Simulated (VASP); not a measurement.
# GdSe (Fm-3m) in VASP: notebook, part 8 of 9

VASP 6.6.1.

## (90) Equation of state, PBE, collinear spin, ferromagnetic start, 23.30 Å³/atom

File INCAR:

```
PREC = Accurate
ENCUT = 550
EDIFF = 1E-6
ISMEAR = 0
SIGMA = 0.05
LREAL = False
LASPH = True
NELM = 100
ALGO = Normal
ISIF = 2
LWAVE = False
LCHARG = False
ISPIN = 2
MAGMOM = 7 0
LORBIT = 11
LMAXMIX = 6
GGA = PE
ADDGRID = False
```

File KPOINTS:

```
Automatic mesh
0
Gamma
  10 10 10
```

File POSCAR:

```
GdSe
1.0
    0.0000000000      2.8563515425      2.8563515425
    2.8563515425      0.0000000000      2.8563515425
    2.8563515425      2.8563515425      0.0000000000
Gd Se
1 1
Direct
    0.0000000000      0.0000000000      0.0000000000
    0.5000000000      0.5000000000      0.5000000000
```

Potentials or basis: VASP PAW PBE potentials, release 64 (Gd, Se).

Command:

```
cat potpaw_PBE.64/Gd/POTCAR potpaw_PBE.64/Se/POTCAR > POTCAR
mpirun -np 1 vasp_std > vasp.out
```

Run time: 3.1 min. Hardware: 1 thread of Intel Xeon Platinum 8488C (Sapphire Rapids), shared host; peak memory 0.27 GiB.

The run converged, but some of its settings lie outside the range that counts as converged, so its numbers aren't taken as properties of the crystal.

Results:

| Property | Result |
| --- | --- |
| Free energy | -18.8567 eV |
| Pressure | 6.0 GPa |
| Band gap on the k mesh | none (metal or under the smearing width) |
| Net moment | 6.75 μB per cell |
| Site moments | Gd +6.62; Se -0.03 μB |
| Valence electrons inside the program's atomic spheres | Gd 15.30; Se 3.98 |

Caveat: spin-orbit coupling is left out, which moves the levels of the heavy elements; a cell with one magnetic atom can't hold antiferromagnetic order, which such compounds often take; without U or exact exchange the f levels are misplaced, which can shift volumes.

## (91) Equation of state, PBE, collinear spin, ferromagnetic start, 24.75 Å³/atom

INCAR is that of step 90.

KPOINTS is that of step 90.

File POSCAR:

```
GdSe
1.0
    0.0000000000      2.9140711651      2.9140711651
    2.9140711651      0.0000000000      2.9140711651
    2.9140711651      2.9140711651      0.0000000000
Gd Se
1 1
Direct
    0.0000000000      0.0000000000      0.0000000000
    0.5000000000      0.5000000000      0.5000000000
```

Command:

```
cat potpaw_PBE.64/Gd/POTCAR potpaw_PBE.64/Se/POTCAR > POTCAR
mpirun -np 1 vasp_std > vasp.out
```

It took 2.6 min on 1 thread of Intel Xeon Platinum 8488C (Sapphire Rapids), shared host; peak memory 0.27 GiB.

The run converged, but some of its settings lie outside the range that counts as converged, so its numbers aren't taken as properties of the crystal.

What came out:

```yaml
Free_energy: -18.9181 eV
Pressure: 1.0 GPa
Band_gap_on_the_k_mesh: none (metal or under the smearing width)
Net_moment: 6.74 μB per cell
Site_moments: Gd +6.61; Se -0.03 μB
Valence_electrons_inside_the_program's_atomic_spheres: Gd 15.26; Se 3.94
```

Caveat: spin-orbit coupling is left out, which moves the levels of the heavy elements; a cell with one magnetic atom can't hold antiferromagnetic order, which such compounds often take; without U or exact exchange the f levels are misplaced, which can shift volumes.

## (92) Equation of state, PBE, collinear spin, ferromagnetic start, 23.30 Å³/atom

Changes to INCAR since step 91:

```diff
@@ -1,2 +1,2 @@
-PREC = Accurate
+PREC = Low
 ENCUT = 550
```

KPOINTS is that of step 91.

File POSCAR:

```
GdSe
1.0
    0.0000000000      2.8563515425      2.8563515425
    2.8563515425      0.0000000000      2.8563515425
    2.8563515425      2.8563515425      0.0000000000
Gd Se
1 1
Direct
    0.0000000000      0.0000000000      0.0000000000
    0.5000000000      0.5000000000      0.5000000000
```

Command:

```
cat potpaw_PBE.64/Gd/POTCAR potpaw_PBE.64/Se/POTCAR > POTCAR
mpirun -np 1 vasp_std > vasp.out
```

It took 88 s on 1 thread of Intel Xeon Platinum 8488C (Sapphire Rapids), shared host; peak memory 0.19 GiB.

The run converged, but some of its settings lie outside the range that counts as converged, so its numbers aren't taken as properties of the crystal.

What came out:

| Quantity | Value |
| --- | --- |
| Free energy | -18.8580 eV |
| Pressure | 6.1 GPa |
| Band gap on the k mesh | none (metal or under the smearing width) |
| Net moment | 6.74 μB per cell |
| Site moments | Gd +6.62; Se -0.03 μB |
| Valence electrons inside the program's atomic spheres | Gd 15.30; Se 3.98 |

Caveat: spin-orbit coupling is left out, which moves the levels of the heavy elements; a cell with one magnetic atom can't hold antiferromagnetic order, which such compounds often take; without U or exact exchange the f levels are misplaced, which can shift volumes.

## (93) Equation of state, PBE, collinear spin, ferromagnetic start, 24.75 Å³/atom

INCAR is that of step 92.

KPOINTS is that of step 92.

File POSCAR:

```
GdSe
1.0
    0.0000000000      2.9140711651      2.9140711651
    2.9140711651      0.0000000000      2.9140711651
    2.9140711651      2.9140711651      0.0000000000
Gd Se
1 1
Direct
    0.0000000000      0.0000000000      0.0000000000
    0.5000000000      0.5000000000      0.5000000000
```

Potentials or basis: VASP PAW PBE potentials, release 64 (Gd, Se).

Command:

```
cat potpaw_PBE.64/Gd/POTCAR potpaw_PBE.64/Se/POTCAR > POTCAR
mpirun -np 1 vasp_std > vasp.out
```

Run time: 57 s. Hardware: 1 thread of Intel Xeon Platinum 8488C (Sapphire Rapids), shared host; peak memory 0.2 GiB.

These settings aren't checked as converged: the numbers below hold their error.

Results:

| Item | Value |
| --- | --- |
| Free energy | -18.9205 eV |
| Pressure | 1.0 GPa |
| Band gap on the k mesh | none (metal or under the smearing width) |
| Net moment | 6.74 μB per cell |
| Site moments | Gd +6.61; Se -0.03 μB |
| Valence electrons inside the program's atomic spheres | Gd 15.26; Se 3.94 |

Caveat: spin-orbit coupling is left out, which moves the levels of the heavy elements; a cell with one magnetic atom can't hold antiferromagnetic order, which such compounds often take; without U or exact exchange the f levels are misplaced, which can shift volumes.

## (94) Equation of state, PBE, collinear spin, ferromagnetic start, 23.30 Å³/atom

Changes to INCAR since step 93:

```diff
@@ -1,2 +1,2 @@
-PREC = Low
+PREC = Normal
 ENCUT = 550
```

KPOINTS is that of step 93.

File POSCAR:

```
GdSe
1.0
    0.0000000000      2.8563515425      2.8563515425
    2.8563515425      0.0000000000      2.8563515425
    2.8563515425      2.8563515425      0.0000000000
Gd Se
1 1
Direct
    0.0000000000      0.0000000000      0.0000000000
    0.5000000000      0.5000000000      0.5000000000
```

Command:

```
cat potpaw_PBE.64/Gd/POTCAR potpaw_PBE.64/Se/POTCAR > POTCAR
mpirun -np 1 vasp_std > vasp.out
```

Wall time 53 s (1 thread of Intel Xeon Platinum 8488C (Sapphire Rapids), shared host); peak memory 0.22 GiB.

These settings aren't checked as converged: the numbers below hold their error.

What came out:

```
Free energy                                           : -18.8567 eV
Pressure                                              : 6.1 GPa
Band gap on the k mesh                                : none (metal or under the smearing width)
Net moment                                            : 6.75 μB per cell
Site moments                                          : Gd +6.62; Se -0.03 μB
Valence electrons inside the program's atomic spheres : Gd 15.30; Se 3.98
```

Caveat: spin-orbit coupling is left out, which moves the levels of the heavy elements; a cell with one magnetic atom can't hold antiferromagnetic order, which such compounds often take; without U or exact exchange the f levels are misplaced, which can shift volumes.

## (95) Equation of state, PBE, collinear spin, ferromagnetic start, 24.75 Å³/atom

INCAR is that of step 94.

KPOINTS is that of step 94.

File POSCAR:

```
GdSe
1.0
    0.0000000000      2.9140711651      2.9140711651
    2.9140711651      0.0000000000      2.9140711651
    2.9140711651      2.9140711651      0.0000000000
Gd Se
1 1
Direct
    0.0000000000      0.0000000000      0.0000000000
    0.5000000000      0.5000000000      0.5000000000
```

Command:

```
cat potpaw_PBE.64/Gd/POTCAR potpaw_PBE.64/Se/POTCAR > POTCAR
mpirun -np 1 vasp_std > vasp.out
```

Wall time 54 s (1 thread of Intel Xeon Platinum 8488C (Sapphire Rapids), shared host); peak memory 0.23 GiB.

The run converged, but some of its settings lie outside the range that counts as converged, so its numbers aren't taken as properties of the crystal.

Results:

| Property | Result |
| --- | --- |
| Free energy | -18.9182 eV |
| Pressure | 1.0 GPa |
| Band gap on the k mesh | none (metal or under the smearing width) |
| Net moment | 6.74 μB per cell |
| Site moments | Gd +6.61; Se -0.03 μB |
| Valence electrons inside the program's atomic spheres | Gd 15.26; Se 3.94 |

Caveat: spin-orbit coupling is left out, which moves the levels of the heavy elements; a cell with one magnetic atom can't hold antiferromagnetic order, which such compounds often take; without U or exact exchange the f levels are misplaced, which can shift volumes.

## (96) Equation of state, PBE, collinear spin, ferromagnetic start, 23.30 Å³/atom

Changes to INCAR since step 95:

```diff
@@ -1,2 +1,2 @@
-PREC = Normal
+PREC = Accurate
 ENCUT = 550
@@ -5,3 +5,3 @@
 SIGMA = 0.05
-LREAL = False
+LREAL = Auto
 LASPH = True
```

KPOINTS is that of step 95.

File POSCAR:

```
GdSe
1.0
    0.0000000000      2.8563515425      2.8563515425
    2.8563515425      0.0000000000      2.8563515425
    2.8563515425      2.8563515425      0.0000000000
Gd Se
1 1
Direct
    0.0000000000      0.0000000000      0.0000000000
    0.5000000000      0.5000000000      0.5000000000
```

Potentials or basis: VASP PAW PBE potentials, release 64 (Gd, Se).

Command:

```
cat potpaw_PBE.64/Gd/POTCAR potpaw_PBE.64/Se/POTCAR > POTCAR
mpirun -np 1 vasp_std > vasp.out
```

Wall time 4.6 min (1 thread of Intel Xeon Platinum 8488C (Sapphire Rapids), shared host); peak memory 0.25 GiB.

These settings aren't checked as converged: the numbers below hold their error.

What came out:

```
Free energy                                           : -18.8570 eV
Pressure                                              : 6.1 GPa
Band gap on the k mesh                                : none (metal or under the smearing width)
Net moment                                            : 6.75 μB per cell
Site moments                                          : Gd +6.62; Se -0.03 μB
Valence electrons inside the program's atomic spheres : Gd 15.30; Se 3.98
```

Caveat: spin-orbit coupling is left out, which moves the levels of the heavy elements; a cell with one magnetic atom can't hold antiferromagnetic order, which such compounds often take; without U or exact exchange the f levels are misplaced, which can shift volumes.

## (97) Equation of state, PBE, collinear spin, ferromagnetic start, 24.75 Å³/atom

INCAR is that of step 96.

KPOINTS is that of step 96.

File POSCAR:

```
GdSe
1.0
    0.0000000000      2.9140711651      2.9140711651
    2.9140711651      0.0000000000      2.9140711651
    2.9140711651      2.9140711651      0.0000000000
Gd Se
1 1
Direct
    0.0000000000      0.0000000000      0.0000000000
    0.5000000000      0.5000000000      0.5000000000
```

Command:

```
cat potpaw_PBE.64/Gd/POTCAR potpaw_PBE.64/Se/POTCAR > POTCAR
mpirun -np 1 vasp_std > vasp.out
```

It took 4.3 min on 1 thread of Intel Xeon Platinum 8488C (Sapphire Rapids), shared host; peak memory 0.25 GiB.

These settings aren't checked as converged: the numbers below hold their error.

Results:

```
Free energy                                           : -18.9185 eV
Pressure                                              : 1.0 GPa
Band gap on the k mesh                                : none (metal or under the smearing width)
Net moment                                            : 6.74 μB per cell
Site moments                                          : Gd +6.61; Se -0.03 μB
Valence electrons inside the program's atomic spheres : Gd 15.26; Se 3.94
```

Caveat: spin-orbit coupling is left out, which moves the levels of the heavy elements; a cell with one magnetic atom can't hold antiferromagnetic order, which such compounds often take; without U or exact exchange the f levels are misplaced, which can shift volumes.

## (98) Equation of state, PBE, collinear spin, ferromagnetic start, 23.30 Å³/atom

Changes to INCAR since step 97:

```diff
@@ -2,6 +2,6 @@
 ENCUT = 550
-EDIFF = 1E-6
+EDIFF = 1E-4
 ISMEAR = 0
 SIGMA = 0.05
-LREAL = Auto
+LREAL = False
 LASPH = True
```

KPOINTS is that of step 97.

File POSCAR:

```
GdSe
1.0
    0.0000000000      2.8563515425      2.8563515425
    2.8563515425      0.0000000000      2.8563515425
    2.8563515425      2.8563515425      0.0000000000
Gd Se
1 1
Direct
    0.0000000000      0.0000000000      0.0000000000
    0.5000000000      0.5000000000      0.5000000000
```

Command:

```
cat potpaw_PBE.64/Gd/POTCAR potpaw_PBE.64/Se/POTCAR > POTCAR
mpirun -np 1 vasp_std > vasp.out
```

Wall time 88 s (1 thread of Intel Xeon Platinum 8488C (Sapphire Rapids), shared host); peak memory 0.27 GiB.

The run converged, but some of its settings lie outside the range that counts as converged, so its numbers aren't taken as properties of the crystal.

Results:

- Free energy: -18.8567 eV
- Pressure: 5.7 GPa
- Band gap on the k mesh: none (metal or under the smearing width)
- Net moment: 6.74 μB per cell
- Site moments: Gd +6.62; Se -0.03 μB
- Valence electrons inside the program's atomic spheres: Gd 15.29; Se 3.98

Caveat: spin-orbit coupling is left out, which moves the levels of the heavy elements; a cell with one magnetic atom can't hold antiferromagnetic order, which such compounds often take; without U or exact exchange the f levels are misplaced, which can shift volumes.

## (99) Equation of state, PBE, collinear spin, ferromagnetic start, 24.75 Å³/atom

INCAR is that of step 98.

KPOINTS is that of step 98.

File POSCAR:

```
GdSe
1.0
    0.0000000000      2.9140711651      2.9140711651
    2.9140711651      0.0000000000      2.9140711651
    2.9140711651      2.9140711651      0.0000000000
Gd Se
1 1
Direct
    0.0000000000      0.0000000000      0.0000000000
    0.5000000000      0.5000000000      0.5000000000
```

Potentials or basis: VASP PAW PBE potentials, release 64 (Gd, Se).

Command:

```
cat potpaw_PBE.64/Gd/POTCAR potpaw_PBE.64/Se/POTCAR > POTCAR
mpirun -np 1 vasp_std > vasp.out
```

It took 95 s on 1 thread of Intel Xeon Platinum 8488C (Sapphire Rapids), shared host; peak memory 0.27 GiB.

These settings aren't checked as converged: the numbers below hold their error.

What came out:

| Property | Result |
| --- | --- |
| Free energy | -18.9180 eV |
| Pressure | 0.7 GPa |
| Band gap on the k mesh | none (metal or under the smearing width) |
| Net moment | 6.74 μB per cell |
| Site moments | Gd +6.61; Se -0.03 μB |
| Valence electrons inside the program's atomic spheres | Gd 15.26; Se 3.94 |

Caveat: spin-orbit coupling is left out, which moves the levels of the heavy elements; a cell with one magnetic atom can't hold antiferromagnetic order, which such compounds often take; without U or exact exchange the f levels are misplaced, which can shift volumes.

## (100) Equation of state, PBE, collinear spin, ferromagnetic start, 23.30 Å³/atom

Changes to INCAR since step 99:

```diff
@@ -1,4 +1,4 @@
 PREC = Accurate
-ENCUT = 550
-EDIFF = 1E-4
+ENCUT = 450
+EDIFF = 1E-6
 ISMEAR = 0
```

File KPOINTS:

```
Automatic mesh
0
Gamma
  12 12 12
```

File POSCAR:

```
GdSe
1.0
    0.0000000000      2.8563515425      2.8563515425
    2.8563515425      0.0000000000      2.8563515425
    2.8563515425      2.8563515425      0.0000000000
Gd Se
1 1
Direct
    0.0000000000      0.0000000000      0.0000000000
    0.5000000000      0.5000000000      0.5000000000
```

Command:

```
cat potpaw_PBE.64/Gd/POTCAR potpaw_PBE.64/Se/POTCAR > POTCAR
mpirun -np 1 vasp_std > vasp.out
```

It took 2 min on 1 thread of Intel Xeon Platinum 8488C (Sapphire Rapids), shared host; peak memory 0.25 GiB.

The run converged, but some of its settings lie outside the range that counts as converged, so its numbers aren't taken as properties of the crystal.

Results:

```yaml
Free_energy: -18.8474 eV
Pressure: 5.7 GPa
Band_gap_on_the_k_mesh: none (metal or under the smearing width)
Net_moment: 6.81 μB per cell
Site_moments: Gd +6.64; Se -0.03 μB
Valence_electrons_inside_the_program's_atomic_spheres: Gd 15.29; Se 3.98
```

Caveat: spin-orbit coupling is left out, which moves the levels of the heavy elements; a cell with one magnetic atom can't hold antiferromagnetic order, which such compounds often take; without U or exact exchange the f levels are misplaced, which can shift volumes.

## (101) Equation of state, PBE, collinear spin, ferromagnetic start, 24.75 Å³/atom

INCAR is that of step 100.

KPOINTS is that of step 100.

File POSCAR:

```
GdSe
1.0
    0.0000000000      2.9140711651      2.9140711651
    2.9140711651      0.0000000000      2.9140711651
    2.9140711651      2.9140711651      0.0000000000
Gd Se
1 1
Direct
    0.0000000000      0.0000000000      0.0000000000
    0.5000000000      0.5000000000      0.5000000000
```

Command:

```
cat potpaw_PBE.64/Gd/POTCAR potpaw_PBE.64/Se/POTCAR > POTCAR
mpirun -np 1 vasp_std > vasp.out
```

Wall time 2.8 min (1 thread of Intel Xeon Platinum 8488C (Sapphire Rapids), shared host); peak memory 0.27 GiB.

These settings aren't checked as converged: the numbers below hold their error.

What came out:

- Free energy: -18.9087 eV
- Pressure: 0.7 GPa
- Band gap on the k mesh: none (metal or under the smearing width)
- Net moment: 6.80 μB per cell
- Site moments: Gd +6.63; Se -0.03 μB
- Valence electrons inside the program's atomic spheres: Gd 15.26; Se 3.94

Caveat: spin-orbit coupling is left out, which moves the levels of the heavy elements; a cell with one magnetic atom can't hold antiferromagnetic order, which such compounds often take; without U or exact exchange the f levels are misplaced, which can shift volumes.

(Continued in part 9 of 9.)
